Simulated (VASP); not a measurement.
# BaRh2 (Fd-3m) in VASP: single point with r2SCAN+D3(BJ)

Aim: the single point of BaRh2 with r2SCAN+D3(BJ).

Program: VASP 6.6.1. These are calculated values, not measurements. Logs are shortened: lines on timing, memory, paths and dates and some standing lists are left out, and cuts for length are marked.

## (1) Starting point

Symmetry: Fd-3m, No. 227, cubic system. Conventional cell: a = 7.915 Å, b = 7.915 Å, c = 7.915 Å, α = 90.00°, β = 90.00°, γ = 90.00°. Ba (site symmetry -43m) is surrounded by 12 Rh at 3.28 Å and 4 Ba at 3.43 Å. Rh (site symmetry -3m) has 6 Rh at 2.80 Å as nearest neighbours.

The cell comes from a database or a generator and needn't be the stable form of this composition.

## (2) Single point, r2SCAN+D3(BJ)

POSCAR

```
BaRh2
1.0
    5.5966160000      0.0000000000      0.0000000000
    2.7983080000      4.8468116312      0.0000000000
    2.7983080000      1.6156038771      4.5696178288
Ba Rh
2 4
Direct
    0.5000000000      0.5000000000      0.5000000000
    0.7500000000      0.7500000000      0.7500000000
    0.1250000000      0.1250000000      0.6250000000
    0.1250000000      0.6250000000      0.1250000000
    0.1250000000      0.1250000000      0.1250000000
    0.6250000000      0.1250000000      0.1250000000
```

INCAR.step1

```
PREC = Accurate
ENCUT = 520
ISMEAR = -1
SIGMA = 0.05
LREAL = False
LASPH = True
NELM = 80
NBANDS = 49
GGA = PE
ALGO = Normal
EDIFF = 1E-4
LWAVE = True
LCHARG = False
```

INCAR.step2

```
PREC = Accurate
ENCUT = 520
EDIFF = 1E-7
ISMEAR = -1
SIGMA = 0.05
LREAL = False
LASPH = True
NELM = 80
ALGO = Normal
ISIF = 2
LWAVE = False
LCHARG = False
METAGGA = R2SCAN
LMIXTAU = True
IVDW = 12
VDW_S6 = 1.0
VDW_S8 = 0.78981345
VDW_A1 = 0.49484001
VDW_A2 = 5.73083694
NBANDS = 49
ISTART = 1
```

KPOINTS

```
Automatic mesh
0
Gamma
  5 5 5
```

Potentials or basis: VASP PAW PBE potentials, release 64 (Ba_sv, Rh_pv).

Started as:

```
cat potpaw_PBE.64/Ba_sv/POTCAR potpaw_PBE.64/Rh_pv/POTCAR > POTCAR
cp INCAR.step1 INCAR
mpirun -np 1 vasp_std > vasp.out
cp INCAR.step2 INCAR
mpirun -np 1 vasp_std > vasp.out
```

OUTCAR:

```text
PREC = Accurate
   ENCUT = 520
   EDIFF = 1E-7
   ISMEAR = -1
   LREAL = False
   LASPH = True
   NELM = 80
   ISIF = 2
   METAGGA = R2SCAN
   IVDW = 12
   ISTART = 1
 IVDW          = 12

 ion  position               nearest neighbor table
   1  0.500  0.500  0.500-   3 3.28   5 3.28   6 3.28   3 3.28   3 3.28   5 3.28   6 3.28   4 3.28
                             4 3.28   5 3.28   6 3.28   4 3.28   2 3.43   2 3.43   2 3.43   2 3.43
   2  0.750  0.750  0.750-   3 3.28   5 3.28   6 3.28   3 3.28   3 3.28   6 3.28   5 3.28   4 3.28
                             4 3.28   5 3.28   6 3.28   4 3.28   1 3.43   1 3.43   1 3.43   1 3.43
   3  0.125  0.125  0.625-   4 2.80   4 2.80   5 2.80   6 2.80   5 2.80   6 2.80   2 3.28   1 3.28
                             1 3.28   2 3.28   1 3.28   2 3.28
   4  0.125  0.625  0.125-   5 2.80   5 2.80   6 2.80   6 2.80   3 2.80   3 2.80   1 3.28   2 3.28
                             1 3.28   2 3.28   2 3.28   1 3.28
   5  0.125  0.125  0.125-   4 2.80   4 2.80   6 2.80   6 2.80   3 2.80   3 2.80   2 3.28   1 3.28
                             1 3.28   2 3.28   1 3.28   2 3.28
   6  0.625  0.125  0.125-   4 2.80   4 2.80   5 2.80   5 2.80   3 2.80   3 2.80   2 3.28   1 3.28
                             2 3.28   1 3.28   2 3.28   1 3.28

  LATTYP: Found a face centered cubic cell.
 ALAT       =     7.9148102506

  Lattice vectors:

 A1 = (   5.5966160000,   0.0000000000,   0.0000000000)
 A2 = (   2.7983080000,   4.8468116312,   0.0000000000)
 A3 = (   2.7983080000,   1.6156038771,   4.5696178288)

Analysis of symmetry for initial positions (statically):
=====================================================================
 Subroutine PRICEL returns:
 Original cell was already a primitive cell.

 Routine SETGRP: Setting up the symmetry group for a
 face centered cubic supercell.

 Subroutine GETGRP returns: Found 48 space group operations
 (whereof 24 operations were pure point group operations)
 out of a pool of 48 trial point group operations.

The static configuration has the point symmetry T_d .
 The point group associated with its full space group is O_h .

Analysis of symmetry for dynamics (positions and initial velocities):
=====================================================================
 Subroutine PRICEL returns:
 Original cell was already a primitive cell.

 Routine SETGRP: Setting up the symmetry group for a
 face centered cubic supercell.

 Subroutine GETGRP returns: Found 48 space group operations
 (whereof 24 operations were pure point group operations)
 out of a pool of 48 trial point group operations.

The dynamic configuration has the point symmetry T_d .
[... 98 lines left out ...]
   NFREE  =      0    steps in history (QN), initial steepest desc. (CG)
   ISIF   =      2    stress and relaxation
   ISYM   =      2    0-nonsym 1-usesym 2-fastsym
   POTIM  = 0.5000    time-step for ionic-motion
   TEBEG  =    0.0;   TEEND  =   0.0 temperature during run
   PSTRESS=    0.0 pullay stress
   NELECT =      80.0000    total number of electrons
   NUPDOWN=      -1.0000    fix difference up-down
   EMIN   =  10.00;   EMAX   =-10.00  energy-range for DOS
   EFERMI =   0.00;   METHOD = LEGACY
   ISMEAR =    -1;   SIGMA  =   0.05  broadening in eV -4-tet -1-fermi 0-gaus
   EFERMI_NEDOS =   21; number of points for ismear=-14 and -15
   IALGO  =     38    algorithm
   IMIX   =      4    mixing-type and parameters
     AMIX     =   0.40;   BMIX     =  1.00
     AMIX_MAG =   1.60;   BMIX_MAG =  1.00
  volume/ion in A,a.u.               =      20.66       139.41
  Fermi-wavevector in a.u.,A,eV,Ry     =   1.414765  2.673518 27.232878  2.001560
  Thomas-Fermi vector in A             =   2.536273
   LORBIT       =      0    0 simple, 1 ext, 2 COOP (PROOUT), +10 PAW based schemes
   METAGGA = R2SCAN    functional components
   LHFCALC =     F    Hartree Fock is set to
   AEXX    =    0.0000 exact exchange contribution
   IVDW    =    12    specifies the selected vdW correction
   LEPSILON=     F    determine dielectric tensor
   LRPA    =     F    only Hartree local field effects (RPA)
 non-spin polarized calculation
  energy-cutoff  :      520.00
  volume of cell :      123.95
 maximum number of plane-waves:      3383
 NGX is ok and might be reduce to    42
   NGX = 21   NGY = 21   NGZ = 21

 number of electron      79.9999984 magnetization

 Free energy of the ion-electron system (eV)
  ---------------------------------------------------
  ext. energy  EPLUGINS =         0.00000000
  ---------------------------------------------------
  free energy    TOTEN  =      -150.06443559 eV

  energy without entropy =     -150.00447490  energy(sigma->0) =     -150.03445524

 E-fermi :   6.5097     XC(G=0): -12.3960

 val. band max:        6.4938596853   @ k =  -0.4000   0.2000  -0.0000
 cond. band min:       6.5171006334   @ k =  -0.4000   0.4000   0.2000
 fundamental gap:      0.0232409481
 Fermi energy:         6.5097338360

 k-point     1 :       0.0000    0.0000    0.0000
  band No.  band energies     occupation
      1     -40.7052      2.00000
      2     -40.3995      2.00000
      3     -40.3995      2.00000
      4     -40.3995      2.00000
      5     -40.2421      2.00000
      6     -40.2421      2.00000
[... 509 lines left out ...]
     48      11.0905      0.00000
     49      11.5061      0.00000

------------------------ aborting loop because EDIFF is reached ----------------------------------------

 Edisp (eV)   -1.39191

 E8    (eV) :    -0.5648

  FORCE on cell =-STRESS in cart. coord.  units (eV):
  Direction    XX          YY          ZZ          XY          YZ          ZX
  --------------------------------------------------------------------------------------
  -------------------------------------------------------------------------------------
  Total      -1.60374    -1.60374    -1.60374    -0.00000    -0.00000     0.00000
  in kB     -20.72917   -20.72917   -20.72917    -0.00000    -0.00000     0.00000
  external pressure =      -20.73 kB  Pullay stress =        0.00 kB

 VOLUME and BASIS-vectors are now :
 -----------------------------------------------------------------------------
  energy-cutoff  :      520.00
  volume of cell :      123.95
      direct lattice vectors                 reciprocal lattice vectors
     5.596616000  0.000000000  0.000000000     0.178679402 -0.103160601 -0.072945560
     2.798308000  4.846811631  0.000000000     0.000000000  0.206321202 -0.072945560
     2.798308000  1.615603877  4.569617829     0.000000000  0.000000000  0.218836681

 POSITION                                       TOTAL-FORCE (eV/Angst)
 -----------------------------------------------------------------------------------
      5.59662      3.23121      2.28481         0.000000      0.000000     -0.000000
      8.39492      4.84681      3.42721        -0.000000     -0.000000      0.000000
      2.79831      1.61560      2.85601        -0.000000     -0.000000     -0.000000
      2.79831      3.23121      0.57120        -0.000000     -0.000000     -0.000000
      1.39915      0.80780      0.57120        -0.000000     -0.000000     -0.000000
      4.19746      0.80780      0.57120        -0.000000     -0.000000     -0.000000
 -----------------------------------------------------------------------------------
    total drift:                                0.000000      0.000000      0.000000

  FREE ENERGIE OF THE ION-ELECTRON SYSTEM (eV)
  ---------------------------------------------------
  free  energy   TOTEN  =      -151.4563436584 eV

  energy  without entropy=     -151.3963829690  energy(sigma->0) =     -151.42636331
```

OUTCAR.step1:

```text
PREC = Accurate
   ENCUT = 520
   ISMEAR = -1
   LREAL = False
   LASPH = True
   NELM = 80
[... 747 lines left out ...]
      2.79831      3.23121      0.57120         0.000000     -0.000000      0.000000
      1.39915      0.80780      0.57120         0.000000     -0.000000      0.000000
      4.19746      0.80780      0.57120         0.000000     -0.000000      0.000000
 -----------------------------------------------------------------------------------
    total drift:                                0.000000      0.000000      0.000000

  FREE ENERGIE OF THE ION-ELECTRON SYSTEM (eV)
  ---------------------------------------------------
  free  energy   TOTEN  =       -33.2393436215 eV

  energy  without entropy=      -33.1742958041  energy(sigma->0) =      -33.20681971
```

Wall time 5.4 min (1 thread of Intel Xeon Platinum 8375C at 2.90GHz (Ice Lake), shared host); peak memory 0.31 GiB.

What came out:

```yaml
Free_energy: -151.4563 eV
Pressure: -2.1 GPa
Band_gap_on_the_k_mesh: none (metal or under the smearing width)
Dispersion_energy_per_atom: -0.232 eV
```

Caveat: the PAW data sets were made with another functional, which shifts forces and pressure a little; pairwise dispersion overbinds metals, which lowers pressure and volume. Spin-orbit coupling is left out, which matters for the levels of Ba.
